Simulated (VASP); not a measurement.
## What goes wrong when the gap of Cu2O (Cuprite) is computed with a bad input

Some runs for the gap of Cu2O (Cuprite) get a fault in the input on purpose. Which of them show, and how? The starting structure is a measured crystal structure from the Crystallography Open Database. Cell and atoms stay as given unless a step says otherwise.

Program: VASP 6.6.1. Level of theory: Kohn-Sham DFT with plane waves and PAW; LDA. Results are calculated unless marked as measured.

### 1. The starting structure

It takes space group Pn-3m (No. 224, cubic). Conventional cell: a = 4.270 Å, b = 4.270 Å, c = 4.270 Å, α = 90.00°, β = 90.00°, γ = 90.00°. Nearest to Cu lie 2 O at 1.85 Å. Nearest to O lie 4 Cu at 1.85 Å. Farther neighbours and most contacts between anions are not listed.

Structure file:

```
Cu O
1.0
     4.26960    0.00000    0.00000
     0.00000    4.26960    0.00000
     0.00000    0.00000    4.26960
Cu O
4 2
Direct
  0.75000 0.25000 0.75000
  0.25000 0.75000 0.75000
  0.75000 0.75000 0.25000
  0.25000 0.25000 0.25000
  0.50000 0.50000 0.50000
  0.00000 0.00000 0.00000
```

### 2. Reference bands

INCAR

```
SYSTEM = Cu2O
PREC = Accurate
ENCUT = 460
EDIFF = 1E-06
NELM = 100
ISMEAR = 0
SIGMA = 0.03
LREAL = .FALSE.
ALGO = Normal
GGA = CA
NBANDS = 44
LORBIT = 11
LWAVE = .FALSE.
LCHARG = .FALSE.
KPAR = 4
LASPH = .TRUE.
```

POSCAR

```
Cu2O
1.0
    4.2696000000      0.0000000000      0.0000000000
    0.0000000000      4.2696000000      0.0000000000
    0.0000000000      0.0000000000      4.2696000000
Cu O
4 2
Direct
    0.7500000000      0.2500000000      0.7500000000
    0.2500000000      0.7500000000      0.7500000000
    0.7500000000      0.7500000000      0.2500000000
    0.2500000000      0.2500000000      0.2500000000
    0.5000000000      0.5000000000      0.5000000000
    0.0000000000      0.0000000000      0.0000000000
```

KPOINTS

```
Automatic mesh
0
Gamma
6 6 6
0 0 0
```

KPOINTS_OPT

```
Line mode
8
Line-mode
Reciprocal
  0.00000000   0.00000000   0.00000000 GAMMA
  0.00000000   0.50000000   0.00000000 X

  0.00000000   0.50000000   0.00000000 X
  0.50000000   0.50000000   0.00000000 M

  0.50000000   0.50000000   0.00000000 M
  0.00000000   0.00000000   0.00000000 GAMMA

  0.00000000   0.00000000   0.00000000 GAMMA
  0.50000000   0.50000000   0.50000000 R

  0.50000000   0.50000000   0.50000000 R
  0.00000000   0.50000000   0.00000000 X

  0.50000000   0.50000000   0.00000000 M
  0.50000000   0.50000000   0.50000000 R
```

The projector-augmented-wave data sets are Cu and O (LDA family, release 64).

On the command line:

```console
$ mpirun -np 4 vasp_std
```

Log:

```text
[banner, memory and clock lines left out]
running    4 mpi-ranks, on    1 nodes
 distrk:  each k-point on    1 cores,    4 groups
 distr:  one band on    1 cores,    1 groups

 POSCAR found type information on POSCAR CuO
 POSCAR found :  2 types and       6 ions
 LDA part: xc-table for (Slater(with rela. corr.)+CA(PZ))
 , standard interpolation
 POSCAR, INCAR and KPOINTS ok, starting setup
 FFT: planning ... GRIDC
 FFT: planning ... GRID_SOFT
 FFT: planning ... GRID
 WAVECAR not read
 entering main loop
       N       E                     dE             d eps       ncg     rms          rms(c)
DAV:   1     0.538156176346E+03    0.53816E+03   -0.21820E+04  1772   0.187E+03
DAV:   2     0.590262533469E+02   -0.47913E+03   -0.44290E+03  1760   0.395E+02
DAV:   3    -0.330307690371E+02   -0.92057E+02   -0.85828E+02  1940   0.184E+02
DAV:   4    -0.384937508302E+02   -0.54630E+01   -0.53945E+01  2464   0.558E+01
DAV:   5    -0.385568636844E+02   -0.63113E-01   -0.63076E-01  2360   0.663E+00    0.185E+01
DAV:   6    -0.361186793045E+02    0.24382E+01   -0.39927E+01  2268   0.118E+02    0.129E+01
DAV:   7    -0.325101916804E+02    0.36085E+01   -0.12245E+01  2400   0.775E+01    0.279E+00
DAV:   8    -0.325165550314E+02   -0.63634E-02   -0.89274E-01  2236   0.537E+00    0.152E+00
DAV:   9    -0.324799765797E+02    0.36578E-01   -0.59779E-02  2248   0.277E+00    0.517E-01
DAV:  10    -0.324758315292E+02    0.41451E-02   -0.16738E-02  2404   0.185E+00    0.152E-01
DAV:  11    -0.324755735923E+02    0.25794E-03   -0.16428E-03  2544   0.416E-01    0.549E-02
DAV:  12    -0.324755252002E+02    0.48392E-04   -0.20370E-04  2448   0.156E-01    0.134E-02
DAV:  13    -0.324755264937E+02   -0.12934E-05   -0.39541E-05  2548   0.713E-02    0.562E-03
DAV:  14    -0.324755261640E+02    0.32966E-06   -0.26985E-06  1420   0.255E-02
   1 F= -.32475526E+02 E0= -.32475526E+02  d E =-.256443E-17
 Start KPOINTS_OPT (optional k-point list driver)
k-point batch [1-20\48]
       N       E                     dE             ncg
DAV:   1     0.113316906645E+05   -0.10052E+05     1776
DAV:   2     0.213672841589E+04   -0.91950E+04     1768
DAV:   3     0.373813347061E+03   -0.17629E+04     1924
DAV:   4     0.262996693530E+03   -0.11082E+03     2320
DAV:   5     0.261493632359E+03   -0.15031E+01     2148
DAV:   6     0.261459890768E+03   -0.33742E-01     2232
DAV:   7     0.261458584936E+03   -0.13058E-02     2212
DAV:   8     0.261458522820E+03   -0.62116E-04     2016
DAV:   9     0.261458519401E+03   -0.34189E-05     1536
DAV:  10     0.261458518994E+03   -0.40684E-06     1156
[...]
k-point batch [41-48\48]
       N       E                     dE             ncg
DAV:   1     0.246235759880E+05   -0.97911E+04      720
DAV:   2     0.209555356924E+05   -0.36680E+04      704
DAV:   3     0.202691414701E+05   -0.68639E+03      776
DAV:   4     0.202312526420E+05   -0.37889E+02      916
DAV:   5     0.202307063140E+05   -0.54633E+00      860
DAV:   6     0.202306925588E+05   -0.13755E-01      844
DAV:   7     0.202306919242E+05   -0.63460E-03      876
DAV:   8     0.202306918948E+05   -0.29416E-04      784
DAV:   9     0.202306918932E+05   -0.16733E-05      652
DAV:  10     0.202306918930E+05   -0.16735E-06      464
```

The job ended after 33 s (4 MPI ranks of AMD EPYC 7R43, shared host; peak memory 0.68 GiB).

Lines that name or quote the potential files are left out of all logs, and their timing lines are given in words.

OUTCAR, selected parts (step 2):

```text
ion  position               nearest neighbor table
   1  0.750  0.250  0.750-   5 1.85   6 1.85
   2  0.250  0.750  0.750-   5 1.85   6 1.85
   3  0.750  0.750  0.250-   5 1.85   6 1.85
   4  0.250  0.250  0.250-   5 1.85   6 1.85
   5  0.500  0.500  0.500-   1 1.85   2 1.85   3 1.85   4 1.85
   6  0.000  0.000  0.000-   1 1.85   2 1.85   3 1.85   4 1.85

  LATTYP: Found a simple cubic cell.
 ALAT       =     4.2696000000

 Subroutine GETGRP returns: Found 48 space group operations
 (whereof 24 operations were pure point group operations)

The static configuration has the point symmetry T_d .
 The point group associated with its full space group is O_h .

 Found     20 irreducible k-points:

   k-points           NKPTS =     20   k-points in BZ     NKDIM =     20   number of bands    NBANDS=     44

   dimension x,y,z NGX =    30 NGY =   30 NGZ =   30
   dimension x,y,z NGXF=    60 NGYF=   60 NGZF=   60

   ENCUT  =  460.0 eV  33.81 Ry    5.81 a.u.   7.47  7.47  7.47*2*pi/ulx,y,z

   NELECT =      56.0000    total number of electrons

 k-points in reciprocal lattice and weights: Automatic mesh
   0.00000000  0.00000000  0.00000000       0.005
   0.16666667  0.00000000  0.00000000       0.028
   0.33333333  0.00000000  0.00000000       0.028
   0.50000000  0.00000000  0.00000000       0.014
   0.16666667  0.16666667  0.00000000       0.056
   0.33333333  0.16666667  0.00000000       0.111
   0.50000000  0.16666667  0.00000000       0.056
   0.33333333  0.33333333  0.00000000       0.056
   0.50000000  0.33333333  0.00000000       0.056
[...]
0.50000000  0.50000000  0.33333333       0.028
   0.50000000  0.50000000  0.50000000       0.005

 average (electrostatic) potential at core
       1 -67.0687       2 -67.0687       3 -67.0687       4 -67.0687       5 -73.1896
       6 -73.1896

 E-fermi :   4.5330

 k-point     1 :       0.0000    0.0000    0.0000
  band No.  band energies     occupation
    ...
     24       2.8043      2.00000
     25       2.8043      2.00000
     26       4.3629      2.00000
     27       4.3629      2.00000
     28       4.3629      2.00000
     29       4.8923      0.00000
     30       5.6280      0.00000
     31       5.6280      0.00000
     32      12.2257      0.00000
     33      12.2257      0.00000
    ...

 k-point     2 :       0.1667    0.0000    0.0000
  band No.  band energies     occupation
    ...
     24       2.7840      2.00000
     25       2.7840      2.00000
     26       3.5202      2.00000
     27       4.2939      2.00000
     28       4.2939      2.00000
     29       5.1362      0.00000
     30       6.0594      0.00000
     31       6.5222      0.00000
     32      11.7817      0.00000
     33      12.0917      0.00000
    ...

 k-point     3 :       0.3333    0.0000    0.0000
  band No.  band energies     occupation
    ...
     24       2.7080      2.00000
     25       2.9778      2.00000
     26       2.9778      2.00000
     27       4.1081      2.00000
     28       4.1081      2.00000
     29       5.7961      0.00000
     30       7.1166      0.00000
     31       7.1301      0.00000
     32      10.3716      0.00000
     33      11.8239      0.00000
    ...

  Total       -4.2527801     -4.2527801     -4.2527801     -0.0000000      0.0000000      0.0000000
  in kB      -87.5431046    -87.5431046    -87.5431046     -0.0000000      0.0000000      0.0000000
  external PRESSURE =     -87.5431046 kB  Pullay stress =       0.0000000 kB

  energy-cutoff  :      460.00
  volume of cell :       77.83
      direct lattice vectors                 reciprocal lattice vectors
     4.269600000  0.000000000  0.000000000     0.234213978  0.000000000  0.000000000
     0.000000000  4.269600000  0.000000000     0.000000000  0.234213978  0.000000000
     0.000000000  0.000000000  4.269600000     0.000000000  0.000000000  0.234213978

 POSITION                                       TOTAL-FORCE (eV/Angst)
 -----------------------------------------------------------------------------------
      3.20220      1.06740      3.20220         0.000000     -0.000000      0.000000
      1.06740      3.20220      3.20220         0.000000      0.000000     -0.000000
      3.20220      3.20220      1.06740        -0.000000      0.000000      0.000000
      1.06740      1.06740      1.06740        -0.000000     -0.000000      0.000000
      2.13480      2.13480      2.13480         0.000000     -0.000000      0.000000
      0.00000      0.00000      0.00000         0.000000      0.000000      0.000000
 -----------------------------------------------------------------------------------
    total drift:                                0.000000      0.000000      0.000000

  FREE ENERGIE OF THE ION-ELECTRON SYSTEM (eV)
  ---------------------------------------------------
  free  energy   TOTEN  =       -32.4755261640 eV

  energy  without entropy=      -32.4755261640  energy(sigma->0) =      -32.47552616

 total charge
# of ion       s       p       d       tot
------------------------------------------
    1        0.427   0.326   9.229   9.982
    2        0.427   0.326   9.229   9.982
    3        0.427   0.326   9.229   9.982
    4        0.427   0.326   9.229   9.982
    5        1.537   3.462   0.000   4.999
    6        1.537   3.462   0.000   4.999
--------------------------------------------------
tot          4.783   8.228  36.915  49.926

[... 3 further parts left out ...]
```

At this level the cell is under a tension of 8.8 GPa, so at these settings it is away from equilibrium.

The reference gap is 0.529 eV.

### 3. Bands with a fixed density without a density file

A slip made on purpose: a fixed density without a density file. Against step 2 the input has ICHARG = 11 (also changed: NELM).

INCAR: that of step 2 with these lines changed.

```diff
@@ -4,3 +4,3 @@
 EDIFF = 1E-06
-NELM = 100
+NELM = 60
 ISMEAR = 0
@@ -16 +16,2 @@
 LASPH = .TRUE.
+ICHARG = 11
```

POSCAR is that of step 2.

KPOINTS is that of step 2.

KPOINTS_OPT is that of step 2.

On the command line:

```console
$ mpirun -np 4 vasp_std
```

Log:

```text
[banner, memory and clock lines left out]
running    4 mpi-ranks, on    1 nodes
[...]
LDA part: xc-table for (Slater(with rela. corr.)+CA(PZ))
 , standard interpolation
 POSCAR, INCAR and KPOINTS ok, starting setup
[...]
WARNING: CHGCAR is incomplete
|                                                                             |
|     EEEEEEE  RRRRRR   RRRRRR   OOOOOOO  RRRRRR      ###     ###     ###     |
|     E        R     R  R     R  O     O  R     R     ###     ###     ###     |
|     E        R     R  R     R  O     O  R     R     ###     ###     ###     |
|     EEEEE    RRRRRR   RRRRRR   O     O  RRRRRR       #       #       #      |
|     E        R   R    R   R    O     O  R   R                               |
|     E        R    R   R    R   O     O  R    R      ###     ###     ###     |
|     EEEEEEE  R     R  R     R  OOOOOOO  R     R     ###     ###     ###     |
|                                                                             |
|     ERROR: charge density could not be read from file CHGCAR for            |
|     ICHARG>10                                                               |
|                                                                             |
|       ---->  I REFUSE TO CONTINUE WITH THIS SICK JOB ... BYE!!! <----       |
|                                                                             |

1
1
1
1
```

Run time: 5.4 s. Hardware: 4 MPI ranks.

VASP stopped with this message: “ERROR: charge density could not be read from file CHGCAR for ICHARG>10”.

### 4. Bands with a k mesh far too coarse and no band path

A slip made on purpose: a k mesh far too coarse and no band path. Against step 2 the input has a 1×1×1 mesh and no band path (also changed: NELM, NBANDS, NCORE and KPAR).

INCAR: that of step 3 with these lines changed.

```diff
@@ -10,3 +10,3 @@
 GGA = CA
-NBANDS = 44
+NBANDS = 34
 LORBIT = 11
@@ -14,4 +14,3 @@
 LCHARG = .FALSE.
-KPAR = 4
+NCORE = 4
 LASPH = .TRUE.
-ICHARG = 11
```

POSCAR is that of step 3.

KPOINTS

```
Automatic mesh
0
Gamma
1 1 1
0 0 0
```

On the command line:

```console
$ mpirun -np 4 vasp_std
```

Log:

```text
[banner, memory and clock lines left out]
running    4 mpi-ranks, on    1 nodes
[...]
LDA part: xc-table for (Slater(with rela. corr.)+CA(PZ))
 , standard interpolation
 POSCAR, INCAR and KPOINTS ok, starting setup
[...]
entering main loop
       N       E                     dE             d eps       ncg     rms          rms(c)
DAV:   1     0.517368179860E+03    0.51737E+03   -0.23408E+04    68   0.237E+03
DAV:   2     0.522594762249E+02   -0.46511E+03   -0.45396E+03    68   0.455E+02
DAV:   3    -0.302822824594E+02   -0.82542E+02   -0.80688E+02   102   0.223E+02
DAV:   4    -0.345122272057E+02   -0.42299E+01   -0.42026E+01   112   0.555E+01
[...]
DAV:  11    -0.279568712403E+02   -0.24022E-04   -0.14248E-04    88   0.133E-01    0.136E-02
DAV:  12    -0.279568671641E+02    0.40762E-05   -0.17315E-05   104   0.445E-02    0.494E-03
DAV:  13    -0.279568670928E+02    0.71351E-07   -0.28214E-06    80   0.154E-02
   1 F= -.27956867E+02 E0= -.27956867E+02  d E =-.297344E-18
```

Elapsed: 3.6 s, on 4 MPI ranks; peak memory 0.3 GiB.

OUTCAR, selected parts (step 4):

```text
  Total        4.3944175      4.3944175      4.3944175     -0.0000000      0.0000000     -0.0000000
  in kB       90.4586973     90.4586973     90.4586973     -0.0000000      0.0000000     -0.0000000
  external PRESSURE =      90.4586973 kB  Pullay stress =       0.0000000 kB

 POSITION                                       TOTAL-FORCE (eV/Angst)
 -----------------------------------------------------------------------------------
      3.20220      1.06740      3.20220         0.000000     -0.000000     -0.000000
      1.06740      3.20220      3.20220         0.000000      0.000000      0.000000
      3.20220      3.20220      1.06740        -0.000000     -0.000000     -0.000000
      1.06740      1.06740      1.06740        -0.000000      0.000000     -0.000000
      2.13480      2.13480      2.13480         0.000000      0.000000     -0.000000
      0.00000      0.00000      0.00000         0.000000      0.000000     -0.000000
 -----------------------------------------------------------------------------------
    total drift:                                0.000000      0.000000      0.000000

  FREE ENERGIE OF THE ION-ELECTRON SYSTEM (eV)
  ---------------------------------------------------
  free  energy   TOTEN  =       -27.9568670928 eV

  energy  without entropy=      -27.9568670928  energy(sigma->0) =      -27.95686709

[... 1 part as in an earlier step ...]

[... 2 further parts left out ...]
[key lines of the parts left out:]
E-fermi :   5.0095
```

With a k mesh far too coarse and no band path the gap is 0.539 eV, +0.010 eV from the reference, read on the mesh alone.

### 5. Bands with no empty bands

A slip made on purpose: no empty bands. Against step 2 the input has NBANDS = 28 and no band path (also changed: NELM).

INCAR: that of step 4 with these lines changed.

```diff
@@ -10,3 +10,3 @@
 GGA = CA
-NBANDS = 34
+NBANDS = 28
 LORBIT = 11
@@ -14,3 +14,3 @@
 LCHARG = .FALSE.
-NCORE = 4
+KPAR = 4
 LASPH = .TRUE.
```

POSCAR is that of step 4.

KPOINTS

```
Automatic mesh
0
Gamma
6 6 6
0 0 0
```

On the command line:

```console
$ mpirun -np 4 vasp_std
```

Log:

```text
[... set-up lines as in an earlier step ...]
 entering main loop
       N       E                     dE             d eps       ncg     rms          rms(c)
DAV:   1     0.519048882019E+03    0.51905E+03   -0.24311E+04  1120   0.290E+03
DAV:   2     0.707972591300E+02   -0.44825E+03   -0.44825E+03  1120   0.536E+02
DAV:   3    -0.256681569660E+02   -0.96465E+02   -0.96465E+02  1892   0.262E+02
DAV:   4    -0.373967841778E+02   -0.11729E+02   -0.11729E+02  1864   0.896E+01
[...]
DAV:  13    -0.324755244030E+02    0.52527E-04   -0.33083E-04  1872   0.160E-01    0.392E-03
DAV:  14    -0.324755267537E+02   -0.23506E-05   -0.27628E-05  1640   0.512E-02    0.553E-03
DAV:  15    -0.324755262653E+02    0.48836E-06   -0.87592E-07   608   0.165E-02
 -----------------------------------------------------------------------------
|                                                                             |
|           W    W    AA    RRRRR   N    N  II  N    N   GGGG   !!!           |
|           W    W   A  A   R    R  NN   N  II  NN   N  G    G  !!!           |
|           W    W  A    A  R    R  N N  N  II  N N  N  G       !!!           |
|           W WW W  AAAAAA  RRRRR   N  N N  II  N  N N  G  GGG   !            |
|           WW  WW  A    A  R   R   N   NN  II  N   NN  G    G                |
|           W    W  A    A  R    R  N    N  II  N    N   GGGG   !!!           |
|                                                                             |
|     Your highest band is occupied at some k-points! Unless you are          |
|     performing a calculation for an insulator or semiconductor, without     |
|     unoccupied bands, you have included TOO FEW BANDS!! Please increase     |
|     the parameter NBANDS in file INCAR to ensure that the highest band      |
|     is unoccupied at all k-points. It is always recommended to include      |
|     a few unoccupied bands to accelerate the convergence of                 |
|     molecular-dynamics runs (even for insulators or semiconductors),        |
|     since the presence of unoccupied bands improves wavefunction            |
|     prediction and helps to suppress 'band-crossings'.                      |
|                                                                             |
 -----------------------------------------------------------------------------

   1 F= -.32475526E+02 E0= -.32475526E+02  d E =-.317193E-11
```

Elapsed: 22 s, on 4 MPI ranks; peak memory 0.54 GiB.

From OUTCAR (step 5):

```text
  Total       -4.2717736     -4.2717736     -4.2717736     -0.0000000      0.0000000      0.0000000
  in kB      -87.9340830    -87.9340830    -87.9340830     -0.0000000      0.0000000      0.0000000
  external PRESSURE =     -87.9340830 kB  Pullay stress =       0.0000000 kB

 POSITION                                       TOTAL-FORCE (eV/Angst)
 -----------------------------------------------------------------------------------
      3.20220      1.06740      3.20220         0.000000     -0.000000     -0.000000
      1.06740      3.20220      3.20220        -0.000000     -0.000000      0.000000
      3.20220      3.20220      1.06740         0.000000     -0.000000      0.000000
      1.06740      1.06740      1.06740         0.000000      0.000000     -0.000000
      2.13480      2.13480      2.13480        -0.000000      0.000000      0.000000
      0.00000      0.00000      0.00000        -0.000000      0.000000      0.000000
 -----------------------------------------------------------------------------------
    total drift:                                0.000000      0.000000      0.000000

  FREE ENERGIE OF THE ION-ELECTRON SYSTEM (eV)
  ---------------------------------------------------
  free  energy   TOTEN  =       -32.4755262653 eV

  energy  without entropy=      -32.4755262653  energy(sigma->0) =      -32.47552627

[... 1 part as in an earlier step ...]

[... 2 further parts left out ...]
[key lines of the parts left out:]
E-fermi :   4.4907
```

The run converges, yet it holds no empty band, so no gap can be read from it.

(Continued in part 2 of 2.)

[Lines on the potential files, build, host, timing and source positions are cut from VASP's logs without a mark.]

[Logs are printed without paths, hosts, clocks, repeated set-up lines and the standing remarks that a program may print on its own settings, such as how far it seeks lower states.]

[Hosts, paths, dates, database ids (printed as entryN), source tags and the programs' standing remarks are cut or masked in the printed files.]
